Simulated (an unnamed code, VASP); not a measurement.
## One calculation of Si, two programs

File INCAR:

```
PREC = Accurate
ENCUT = 520
EDIFF = 1E-7
ISMEAR = 0
SIGMA = 0.05
LREAL = F
LASPH = T
NELM = 80
ALGO = Normal
ISIF = 2
LWAVE = F
LCHARG = F
NBANDS = 11
```

The input KPOINTS:

```
Automatic mesh
0
Gamma
  12 12 12
```

Contents of POSCAR:

```
Si
1.0
    0.0000000000      2.7081970860      2.4281695073
    2.7081970860      0.0000000000      2.4281695073
    2.7081970860      2.7081970860      0.0000000000
Si
2
Direct
    0.5000000000      0.5000000000      0.5000000000
    0.7500000000      0.7500000000      0.7500000000
```

Input for the unnamed code:

```yaml
crystal:
  lattice:
    - [0.0, 2.708197086, 2.4281695073]
    - [2.708197086, 0.0, 2.4281695073]
    - [2.708197086, 2.708197086, 0.0]
  atoms:
    - { symbol: Si, position: [0.5, 0.5, 0.5] }
    - { symbol: Si, position: [0.75, 0.75, 0.75] }
basis:
  ecutwfc: 420
kpoints:
  mp_grid: { grid: [12, 12, 12] }
hamiltonian:
  xc: lda
  pseudopotentials: { kind: paw, paw: { folder: soft_1 } }
scf:
  occupations: { method: gaussian, width: 0.05 }
output:
  forces: true
  stress: true
  eigenvalues: true
```

Alike in both runs: task single point; functional LDA; k mesh 12 × 12 × 12; occupations gaussian, width 0.05 eV; no spin polarisation.

```csv
,VASP,unnamed code
version,VASP 6.6.1,unnamed code
potentials or method,"VASP PAW LDA potentials, release 64 (Si)","scalar-relativistic, plane waves, PAW"
plane-wave cutoff (eV),520,420
valence electrons in the cell,8,8
```

|  | VASP | unnamed code | unnamed code less VASP |
| --- | --- | --- | --- |
| gap on the k mesh at the Fermi level (eV) | none | none | - |
| pressure (GPa) | 11.3 | 11.2 | -0.08 |
| largest component of the traceless stress (GPa) | 4.53 | 4.53 | +0.008 |

A gap of «none» marks a metal or a gap that the smearing closes. The unnamed code warned: «pseudo_functional_mismatch».

Time and hardware:

- unnamed code: 1.1 s of wall time on 1 thread of an AMD EPYC 9R45 (Zen 5), started by `dft run input.yaml --threads 1 --pin off --max-ram 2048MiB --backend cpu --events-out ev --progress --plain --runs-dir out`.

Each run was timed once on a host shared with other jobs, which can slow it. A time includes anything else that the run computed. The unnamed code was a development build.
